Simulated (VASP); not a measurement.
# Al2GaNi3 (P-3m1) in VASP: a series of runs

Runs on Al2GaNi3. Level: PBEsol. Tasks: single point, relaxation of cell and atoms.

Program: VASP 6.6.1. These are calculated values, not measurements. Logs are shortened: lines on timing, memory, paths and dates and some standing lists are left out, and cuts for length are marked.

## 1. The cell of the first run

The structure is trigonal, space group P-3m1 (No. 164). Conventional cell: a = 4.053 Å, b = 4.053 Å, c = 4.958 Å, α = 90.00°, β = 90.00°, γ = 120.00°. Within 3.3 Å of Ga (site symmetry -3m) lie 8 Ni at 2.48 Å and 6 Al at 2.87 Å. Al (site symmetry 3m) has 8 Ni at 2.47 to 2.49 Å and 3 Al at 2.86 Å and 3 Ga at 2.87 Å within 3.3 Å. Within 3.3 Å of Ni (site symmetry 3m) lie 5 Al at 2.47 to 2.49 Å and 3 Ga at 2.48 Å and 6 Ni at 2.86 to 2.87 Å. Within 3.3 Å of Ni (site symmetry -3m) lie 6 Al at 2.48 Å and 2 Ga at 2.48 Å and 6 Ni at 2.86 Å.

## 2. Single point, PBEsol

INCAR

```
SYSTEM = Al2GaNi3
PREC = Accurate
ENCUT = 520
EDIFF = 1E-7
ISMEAR = 0
SIGMA = 0.1
LREAL = .FALSE.
LASPH = .TRUE.
NELM = 100
ALGO = Normal
ISIF = 2
LWAVE = .FALSE.
LCHARG = .FALSE.
GGA = PS
NBANDS = 34
```

KPOINTS

```
Automatic mesh
0
G
  12 12 8
  0 0 0
```

POSCAR

```
Al2GaNi3
1.0
    0.0000000000     -2.8657577382      2.8657577382
   -2.8657577382      2.8657577382      0.0000000000
   -2.8625848354     -2.8625848354     -2.8625848354
Ga Al Ni
1 2 3
Direct
    0.6666666667      0.3333333333      0.1666666667
    0.3333333333      0.6666666667      0.8317181596
    0.0000000000      0.0000000000      0.5016151737
    0.0000000000      1.0000000000     -0.0005641325
    0.6666666667      0.3333333333      0.6666666667
    0.3333333333      0.6666666667      0.3338974658
```

Potentials or basis: VASP PAW PBE potentials, release 64 (Ga_d, Al, Ni).

Started as:

```console
cat potpaw_PBE.64/Ga_d/POTCAR potpaw_PBE.64/Al/POTCAR potpaw_PBE.64/Ni/POTCAR > POTCAR
mpirun -np 1 vasp_std > vasp.out
```

OUTCAR:

```text
SYSTEM = Al2GaNi3
   PREC = Accurate
   ENCUT = 520
   EDIFF = 1E-7
   ISMEAR = 0
   LREAL = .FALSE.
   LASPH = .TRUE.
   NELM = 100
   ISIF = 2
   GGA = PS

 ion  position               nearest neighbor table
   1  0.667  0.333  0.167-   5 2.48   5 2.48   6 2.48   6 2.48   4 2.48   4 2.48   4 2.48   6 2.48
                             3 2.87   3 2.87   3 2.87   2 2.87   2 2.87   2 2.87
   2  0.333  0.667  0.832-   6 2.47   5 2.48   5 2.48   5 2.48   4 2.48   4 2.48   4 2.48   6 2.49
                             3 2.86   3 2.86   3 2.86   1 2.87   1 2.87   1 2.87
   3  0.000  0.000  0.502-   4 2.47   5 2.48   5 2.48   5 2.48   6 2.48   6 2.48   6 2.48   4 2.49
                             2 2.86   2 2.86   2 2.86   1 2.87   1 2.87   1 2.87
   4  0.000  0.000  0.999-   3 2.47   1 2.48   1 2.48   1 2.48   2 2.48   2 2.48   2 2.48   3 2.49
                             5 2.86   5 2.86   5 2.86   6 2.87   6 2.87   6 2.87
   5  0.667  0.333  0.667-   2 2.48   2 2.48   3 2.48   3 2.48   3 2.48   2 2.48   1 2.48   1 2.48
                             4 2.86   6 2.86   6 2.86   4 2.86   4 2.86   6 2.86
   6  0.333  0.667  0.334-   2 2.47   1 2.48   1 2.48   1 2.48   3 2.48   3 2.48   3 2.48   2 2.49
                             5 2.86   5 2.86   5 2.86   4 2.87   4 2.87   4 2.87

  LATTYP: Found a hexagonal cell.
 ALAT       =     4.0527934598
 C/A-ratio  =     1.2233888613

  Lattice vectors:

 A1 = (   0.0000000000,  -2.8657577382,   2.8657577382)
 A2 = (  -2.8657577382,   2.8657577382,   0.0000000000)
 A3 = (  -2.8625848354,  -2.8625848354,  -2.8625848354)

Analysis of symmetry for initial positions (statically):
=====================================================================
 Subroutine PRICEL returns:
 Original cell was already a primitive cell.

 Routine SETGRP: Setting up the symmetry group for a
 hexagonal supercell.

 Subroutine GETGRP returns: Found 12 space group operations
 (whereof  6 operations were pure point group operations)
 out of a pool of 24 trial point group operations.

The static configuration has the point symmetry C_3v.
 The point group associated with its full space group is D_3d.

Analysis of symmetry for dynamics (positions and initial velocities):
=====================================================================
 Subroutine PRICEL returns:
 Original cell was already a primitive cell.

 Routine SETGRP: Setting up the symmetry group for a
 hexagonal supercell.

 Subroutine GETGRP returns: Found 12 space group operations
 (whereof  6 operations were pure point group operations)
 out of a pool of 24 trial point group operations.

The dynamic configuration has the point symmetry C_3v.
 The point group associated with its full space group is D_3d.

 Subroutine INISYM returns: Found 12 space group operations
 (whereof  6 operations are pure point group operations),
 and found     1 'primitive' translations

----------------------------------------------------------------------------------------

                                     Primitive cell

  volume of cell :      70.5275

  direct lattice vectors                    reciprocal lattice vectors
     0.000000000 -2.865757738  2.865757738    -0.116315950 -0.116315950  0.232631900
    -2.865757738  2.865757738  0.000000000    -0.232631900  0.116315950  0.116315950
    -2.862584835 -2.862584835 -2.862584835    -0.116444875 -0.116444875 -0.116444875

  length of vectors
     4.052793460  4.052793460  4.958142376     0.284914726  0.284914726  0.201688440

  position of ions in fractional coordinates (direct lattice)
     0.666666667  0.333333333  0.166666667
     0.333333333  0.666666667  0.831718160
     0.000000000  0.000000000  0.501615174
     0.000000000  0.000000000  0.999435867
     0.666666667  0.333333333  0.666666667
     0.333333333  0.666666667  0.333897466

  ion indices of the primitive-cell ions
   primitive index   ion index
                 1           1
                 2           2
                 3           3
                 4           4
                 5           5
                 6           6

----------------------------------------------------------------------------------------

 KPOINTS: Automatic mesh

Automatic generation of k-mesh.
 Grid dimensions read from file:
 generate k-points for:   12   12    8

 Generating k-lattice:

  Cartesian coordinates                     Fractional coordinates (reciprocal lattice)
    -0.009692996 -0.009692996  0.019385992     0.083333333  0.000000000  0.000000000
    -0.019385992  0.009692996  0.009692996     0.000000000  0.083333333  0.000000000
    -0.014555609 -0.014555609 -0.014555609     0.000000000  0.000000000  0.125000000

  Length of vectors
     0.023742894  0.023742894  0.025211055

  Shift w.r.t. Gamma in fractional coordinates (k-lattice)
     0.000000000  0.000000000  0.000000000

 Subroutine IBZKPT returns following result:
 ===========================================

 Found    131 irreducible k-points:

 Following reciprocal coordinates:
            Coordinates               Weight
  0.000000  0.000000  0.000000      1.000000
  0.083333  0.000000  0.000000      6.000000
  0.166667  0.000000  0.000000      6.000000
  0.250000  0.000000  0.000000      6.000000
  0.333333  0.000000  0.000000      6.000000
  0.416667  0.000000  0.000000      6.000000
[... 16 lines left out ...]
  0.166667  0.000000  0.125000      6.000000
  0.000000  0.166667  0.125000      6.000000
 [... further k-points ...]
   k-points           NKPTS =    131   k-points in BZ     NKDIM =    131   number of bands    NBANDS=     34
   number of dos      NEDOS =    301   number of ions     NIONS =      6
   total plane-waves  NPLWV =  36000
   dimension x,y,z NGX =    30 NGY =   30 NGZ =   40
   dimension x,y,z NGXF=    60 NGYF=   60 NGZF=   80
   ions per type =               1   2   3
   NGX,Y,Z   is equivalent  to a cutoff of  12.31, 12.31, 13.41 a.u.
   NGXF,Y,Z  is equivalent  to a cutoff of  24.61, 24.61, 26.82 a.u.
 SYSTEM =  Al2GaNi3
   PREC   = accura    normal or accurate (medium, high low for compatibility)
   ISTART =      0    job   : 0-new  1-cont  2-samecut
   ICHARG =      2    charge: 1-file 2-atom 10-const
   ISPIN  =      1    spin polarized calculation?
   LNONCOLLINEAR =      F non collinear calculations
   LSORBIT =      F    spin-orbit coupling
   LASPH  =      T    aspherical Exc in radial PAW
   ENCUT  =  520.0 eV  38.22 Ry    6.18 a.u.   7.54  7.54  9.22*2*pi/ulx,y,z
   NELM   =    100;   NELMIN=  2; NELMDL= -5     # of ELM steps
   EDIFF  = 0.1E-06   stopping-criterion for ELM
   LREAL  =      F    real-space projection
   EDIFFG = 0.1E-05   stopping-criterion for IOM
   NSW    =      0    number of steps for IOM
   IBRION =     -1    ionic relax: 0-MD 1-quasi-New 2-CG
   NFREE  =      0    steps in history (QN), initial steepest desc. (CG)
   ISIF   =      2    stress and relaxation
   ISYM   =      2    0-nonsym 1-usesym 2-fastsym
   POTIM  = 0.5000    time-step for ionic-motion
   TEBEG  =    0.0;   TEEND  =   0.0 temperature during run
   PSTRESS=    0.0 pullay stress
   NELECT =      49.0000    total number of electrons
   NUPDOWN=      -1.0000    fix difference up-down
   EMIN   =  10.00;   EMAX   =-10.00  energy-range for DOS
   EFERMI =   0.00;   METHOD = LEGACY
   ISMEAR =     0;   SIGMA  =   0.10  broadening in eV -4-tet -1-fermi 0-gaus
   EFERMI_NEDOS =   21; number of points for ismear=-14 and -15
   IALGO  =     38    algorithm
   IMIX   =      4    mixing-type and parameters
     AMIX     =   0.40;   BMIX     =  1.00
     AMIX_MAG =   1.60;   BMIX_MAG =  1.00
  volume/ion in A,a.u.               =      11.75        79.32
  Fermi-wavevector in a.u.,A,eV,Ry     =   1.449953  2.740014 28.604405  2.102364
  Thomas-Fermi vector in A             =   2.567621
   LORBIT       =      0    0 simple, 1 ext, 2 COOP (PROOUT), +10 PAW based schemes
   GGA     = PS    functional components
   LHFCALC =     F    Hartree Fock is set to
   AEXX    =    0.0000 exact exchange contribution
   IVDW    =     0    specifies the selected vdW correction
   LEPSILON=     F    determine dielectric tensor
   LRPA    =     F    only Hartree local field effects (RPA)
 non-spin polarized calculation
 Gauss-broadening in eV      SIGMA  =   0.10
  energy-cutoff  :      520.00
  volume of cell :       70.53
 maximum number of plane-waves:      1926
   NGX = 15   NGY = 15   NGZ = 19

 number of electron      48.9999959 magnetization

 Free energy of the ion-electron system (eV)
  ---------------------------------------------------
  ext. energy  EPLUGINS =         0.00000000
  ---------------------------------------------------
  free energy    TOTEN  =       -33.52681700 eV

  energy without entropy =      -33.51657417  energy(sigma->0) =      -33.52169559

 E-fermi :   9.9742     XC(G=0): -12.6229

 val. band max:        9.9675600181   @ k =  -0.1667   0.4167   0.1250
 cond. band min:       9.9856632333   @ k =   0.1667   0.0000   0.1250
 fundamental gap:      0.0181032152
 Fermi energy:         9.9741748145

 k-point     1 :       0.0000    0.0000    0.0000
  band No.  band energies     occupation
      1      -4.9543      2.00000
      2      -4.9325      2.00000
      3      -4.9325      2.00000
      4      -4.9022      2.00000
      5      -4.9022      2.00000
      6      -1.7314      2.00000
[... 26 lines left out ...]
     33      17.2807      0.00000
     34      17.2807      0.00000

 k-point     2 :       0.0833    0.0000    0.0000
  band No.  band energies     occupation
      1      -4.9533      2.00000
      2      -4.9333      2.00000
      3      -4.9311      2.00000
      4      -4.9036      2.00000
      5      -4.9017      2.00000
      6      -1.6451      2.00000
[... 26 lines left out ...]
     33      16.2608      0.00000
     34      16.7701      0.00000

 k-point     3 :       0.1667    0.0000    0.0000
  band No.  band energies     occupation
      1      -4.9512      2.00000
      2      -4.9351      2.00000
      3      -4.9274      2.00000
      4      -4.9075      2.00000
      5      -4.9000      2.00000
      6      -1.3872      2.00000
[... 26 lines left out ...]
     33      16.1463      0.00000
     34      16.2439      0.00000

 k-point     4 :       0.2500    0.0000    0.0000
  band No.  band energies     occupation
      1      -4.9499      2.00000
      2      -4.9363      2.00000
      3      -4.9232      2.00000
      4      -4.9126      2.00000
      5      -4.8969      2.00000
      6      -0.9616      2.00000
[... 26 lines left out ...]
     33      15.7751      0.00000
     34      16.8274      0.00000

 k-point     5 :       0.3333    0.0000    0.0000
  band No.  band energies     occupation
      1      -4.9513      2.00000
      2      -4.9355      2.00000
      3      -4.9200      2.00000
      4      -4.9173      2.00000
      5      -4.8926      2.00000
      6      -0.3769      2.00000
[... 621 lines left out ...]
 k-point    22 :       0.0000    0.0833    0.1250
  band No.  band energies     occupation
      1      -4.9502      2.00000
      2      -4.9332      2.00000
      3      -4.9310      2.00000
      4      -4.9034      2.00000
      5      -4.9014      2.00000
      6      -1.5490      2.00000
[... 26 lines left out ...]
     33      15.6979      0.00000
     34      16.4036      0.00000

 k-point    23 :       0.1667    0.0000    0.1250
  band No.  band energies     occupation
      1      -4.9480      2.00000
      2      -4.9350      2.00000
      3      -4.9273      2.00000
      4      -4.9074      2.00000
      5      -4.8997      2.00000
      6      -1.2920      2.00000
[... 26 lines left out ...]
     33      16.2558      0.00000
     34      17.4294      0.00000

 k-point    24 :       0.0000    0.1667    0.1250
  band No.  band energies     occupation
      1      -4.9482      2.00000
      2      -4.9347      2.00000
      3      -4.9273      2.00000
      4      -4.9074      2.00000
      5      -4.8998      2.00000
      6      -1.2916      2.00000
[... 26 lines left out ...]
     33      16.0844      0.00000
     34      16.2583      0.00000

 [... further k-points ...]

------------------------ aborting loop because EDIFF is reached ----------------------------------------

  FORCE on cell =-STRESS in cart. coord.  units (eV):
  Direction    XX          YY          ZZ          XY          YZ          ZX
  --------------------------------------------------------------------------------------
  -------------------------------------------------------------------------------------
  Total        0.0719270      0.0719270      0.0719270     -0.0022960     -0.0022960     -0.0022960
  in kB        1.6339692      1.6339692      1.6339692     -0.0521585     -0.0521585     -0.0521585
  external PRESSURE =       1.6339692 kB  Pullay stress =       0.0000000 kB

 VOLUME and BASIS-vectors are now :
 -----------------------------------------------------------------------------
  energy-cutoff  :      520.00
  volume of cell :       70.53
      direct lattice vectors                 reciprocal lattice vectors
     0.000000000 -2.865757738  2.865757738    -0.116315950 -0.116315950  0.232631900
    -2.865757738  2.865757738  0.000000000    -0.232631900  0.116315950  0.116315950
    -2.862584835 -2.862584835 -2.862584835    -0.116444875 -0.116444875 -0.116444875

 POSITION                                       TOTAL-FORCE (eV/Angst)
 -----------------------------------------------------------------------------------
     -1.43235     -1.43235      1.43341        -0.000000      0.000000     -0.000000
     -4.29137     -1.42561     -1.42561        -0.002827     -0.002827     -0.002827
     -1.43592     -1.43592     -1.43592         0.002827      0.002827      0.002827
     -2.86097     -2.86097     -2.86097         0.003118      0.003118      0.003118
     -2.86364     -2.86364      0.00212        -0.000000      0.000000     -0.000000
     -2.86631     -0.00056     -0.00056        -0.003118     -0.003118     -0.003118
 -----------------------------------------------------------------------------------
    total drift:                                0.000029      0.000029      0.000029

  FREE ENERGIE OF THE ION-ELECTRON SYSTEM (eV)
  ---------------------------------------------------
  free  energy   TOTEN  =       -33.5268170015 eV

  energy  without entropy=      -33.5165741725  energy(sigma->0) =      -33.52169559
```

Wall time 3.5 min (1 thread of AMD EPYC 9R45 (Zen 5), shared host); peak memory 0.36 GiB.

What came out:

```yaml
Free_energy: -33.5268 eV
Pressure: 0.2 GPa
Largest_force: 0.005 eV/Å
Band_gap_on_the_k_mesh: zero (an odd number of electrons rules out a gap without spin polarisation)
```

Forces in eV/Å, atoms in the order of the input:
```
Ga   0.000  0.000  0.000
Al  -0.003 -0.003 -0.003
Al   0.003  0.003  0.003
Ni   0.003  0.003  0.003
Ni   0.000  0.000  0.000
Ni  -0.003 -0.003 -0.003
```

Levels at points of the mesh, in eV from the Fermi level:
| k point | band 21 | band 22 | band 23 | band 24 | band 25 | band 26 | band 27 | band 28 | band 29 | band 30 |
| --- | --- | --- | --- | --- | --- | --- | --- | --- | --- | --- |
| (0.00, 0.00, 0.00) | -1.54 | -1.54 | -1.50 | 1.85 | 1.85 | 2.30 | 2.30 | 3.06 | 3.96 | 5.34 |
| (0.50, 0.00, 0.00) | -2.03 | -1.90 | -1.80 | -1.03 | 0.27 | 0.32 | 1.74 | 2.22 | 4.31 | 4.98 |
| (0.00, 0.00, 0.50) | -1.00 | -1.00 | 2.31 | 2.37 | 2.37 | 2.52 | 2.83 | 2.83 | 3.38 | 3.38 |
| (0.50, 0.00, 0.50) | -1.92 | -1.82 | -1.48 | -0.66 | 0.39 | 0.61 | 2.32 | 2.35 | 6.20 | 6.44 |

Caveat: the PAW data sets were made with another functional, which shifts forces and pressure a little. Spin polarisation is off, so any magnetic state and its effect on volume and gap are missing.

## 3. Relaxation of cell and atoms, PBEsol

INCAR

```
ALGO = Normal ; EDIFF = 1E-7
EDIFFG = -0.015 ; ENCUT = 600
GGA = PS ; IBRION = 2
ISIF = 3 ; ISMEAR = 0
LASPH = True ; LCHARG = False
LREAL = False ; LWAVE = False
NELM = 100 ; NSW = 80
PREC = Accurate ; SIGMA = 0.1
```

KPOINTS

```
k-points
0
Gamma
  12 12 8
```

POSCAR

```
Al2GaNi3
1.0
    0.0000000000     -2.8658988604      2.8658988604
   -2.8658988604      2.8658988604      0.0000000000
   -2.8658988604     -2.8658988604     -2.8658988604
Ga Al Ni
1 2 3
Direct
    0.6666666667      0.3333333333      0.1666666667
    0.3333333333      0.6666666667      0.8333333333
    0.0000000000      0.0000000000      0.5000000000
    0.0000000000      1.0000000000      0.0000000000
    0.6666666667      0.3333333333      0.6666666667
    0.3333333333      0.6666666667      0.3333333333
```

Potentials or basis: VASP PAW PBE potentials, release 64 (Ga_d, Al, Ni).

Started as:

```console
cat potpaw_PBE.64/Ga_d/POTCAR potpaw_PBE.64/Al/POTCAR potpaw_PBE.64/Ni/POTCAR > POTCAR
mpirun -np 1 vasp_std > vasp.out
```

It took 7.4 min on 1 thread of AMD EPYC 9R45 (Zen 5), shared host; peak memory 0.41 GiB.

The run converged. Its results:

```yaml
Free_energy: -33.5264 eV
Relaxed_volume: 11.75 Å³/atom
Relaxed_cell: a = 4.053 Å, b = 4.053 Å, c = 4.956 Å, α = 90.00°, β = 90.00°, γ = 120.00°
Space_group_after_relaxing_to_0.1_Å: P-3m1 (No. 164)
Energy_gained_by_relaxing: 0.1 meV/atom
Ionic_steps: 3
Pressure_after_relaxing: 0.2 GPa
Largest_force_after_relaxing: 0.011 eV/Å
Band_gap_on_the_k_mesh: zero (an odd number of electrons rules out a gap without spin polarisation)
```

Forces in eV/Å, atoms in the order of the input:
```
Ga   0.000  0.000  0.000
Al   0.006  0.006  0.006
Al  -0.006 -0.006 -0.006
Ni   0.004  0.004  0.004
Ni   0.000  0.000  0.000
Ni  -0.004 -0.004 -0.004
```

The path:
```tsv
step	energy change (eV)	largest force (eV/Å)	pressure (GPa)	volume (Å³)
1	0.0000	0.0887	-0.12	70.62
2	-0.0008	0.0334	0.11	70.53
3	-0.0009	0.0110	0.20	70.49
```

Final structure:
```
Ga Al Ni
1.0
     0.00000   -2.86571    2.86571
    -2.86571    2.86571    0.00000
    -2.86134   -2.86134   -2.86134
Ga Al Ni
1 2 3
Direct
  0.66667 0.33333 0.16667
  0.33333 0.66667 0.83213
  0.00000 0.00000 0.50121
  0.00000 0.00000 0.99922
  0.66667 0.33333 0.66667
  0.33333 0.66667 0.33412
```

Levels at points of the mesh, in eV from the Fermi level:
```
           k point  band 21  band 22  band 23  band 24  band 25  band 26  band 27  band 28  band 29
(0.00, 0.00, 0.00)    -1.54    -1.54    -1.50     1.84     1.84     2.30     2.30     3.06     3.96
(0.50, 0.00, 0.00)    -2.03    -1.90    -1.80    -1.03     0.27     0.32     1.75     2.23     4.32
(0.00, 0.00, 0.50)    -1.00    -1.00     2.31     2.37     2.37     2.52     2.83     2.83     3.38
(0.50, 0.00, 0.50)    -1.92    -1.82    -1.49    -0.66     0.39     0.61     2.31     2.35     6.21
```

Caveat: the PAW data sets were made with another functional, which shifts forces and pressure a little.
